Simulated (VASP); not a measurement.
## TiSi2: energy above the fitted minimum against volume, fitted and tested on a withheld row

System: TiSi2, 2 Ti and 4 Si in the cell, space group Cmcm. From the study “TiSi2: structure and properties in VASP”.

Method: Birch-Murnaghan fit, PBE with D3(BJ); plane waves and PAW (VASP 6.6.1). No search among competing phases was made, and a listed structure need not be the one stable at ambient conditions. All values are for a static lattice at zero temperature.

Results; the value marked ? is withheld:

```
volume (Å³/atom)  energy above the fitted minimum (eV/atom)
          12.831                                    0.02796
          13.104                                    0.01242
          13.377                                          ?
           13.65                                    0.00002
          13.923                                    0.00197
          14.196                                    0.00861
          14.469                                    0.01947
```

Q: Fit the rows given and predict the energy above the fitted minimum at volume = 13.377 Å³/atom.

**Law.** Energy against volume follows the Birch–Murnaghan form, which is a polynomial in the Eulerian strain: third order, a cubic in t = (V/13.65)^(−2/3) − 1. In symbols, E = c0 + c1 t + c2 t² + c3 t³, with energy above the fitted minimum in eV/atom.

**Fit.** Least squares on 6 rows gives c0 = 3.0842e-5, c1 = 0.0438191, c2 = 14.6221 and c3 = 2.0721.

```
volume (Å³/atom)          t  computed       fit  computed − fit
          12.831   0.042113   0.02796  0.027963       -0.000003
          13.104   0.027588   0.01242  0.012412        0.000008
           13.65          0   0.00002  0.000031       -0.000011
          13.923  -0.013115   0.00197  0.001967        0.000003
          14.196  -0.025808   0.00861  0.008604        0.000006
          14.469  -0.038101   0.01947  0.019473       -0.000003
```

The slope vanishes at t = -0.001499, so the minimum lies at V = 13.65 × (1 + t)^(−3/2) = 13.68 Å³/atom. There B = V d²E/dV² = (4/9)(1 + t)² (d²E/dt²) / V = 152 GPa.

**Prediction.** At volume = 13.377 Å³/atom, t = 0.01356, so the law predicts 0.003319 eV/atom. The computed value is 0.00331 eV/atom, 0.000009 below the prediction. The row lies between fitted rows, so this is an interpolation. The miss is 1.3 times the rms residual of the fit, 0.000006.

Wall times in the study that this comes from, which may hold more runs than are used here (VASP, PBE+D3(BJ), TiSi2, 6 atoms, cutoff 400 eV), all on 4 MPI ranks of Intel Xeon Platinum 8259CL at 2.50GHz (Skylake/Cascade Lake), shared host:

| run | k-mesh | runs | wall time |
| --- | --- | --- | --- |
| cell relaxation | 8×8×8 | 2 | 28 s to 2.2 min each |
| SCF | 8×8×8 | 8 | 26 to 31 s each |
| SCF and bands | 8×8×8 | 1 | 74 s |
| SCF and DOS | 12×11×12 | 1 | 88 s |
| SCF and field gradients | 8×8×8 | 1 | 30 s |

[Lines on the potential files, build, host, timing and source positions are cut from VASP's logs without a mark.]

[Logs are printed without paths, hosts, clocks, repeated set-up lines and the standing remarks that a program may print on its own settings, such as how far it seeks lower states.]

[Hosts, paths, dates, database ids (printed as entryN), source tags and the programs' standing remarks are cut or masked in the printed files.]

[A measured line is paired with the nearest computed mode of its activity, which favours agreement.]

[In band tables of VASP the shares of atoms and orbitals are scaled to a sum of 1 inside the atoms' spheres.]
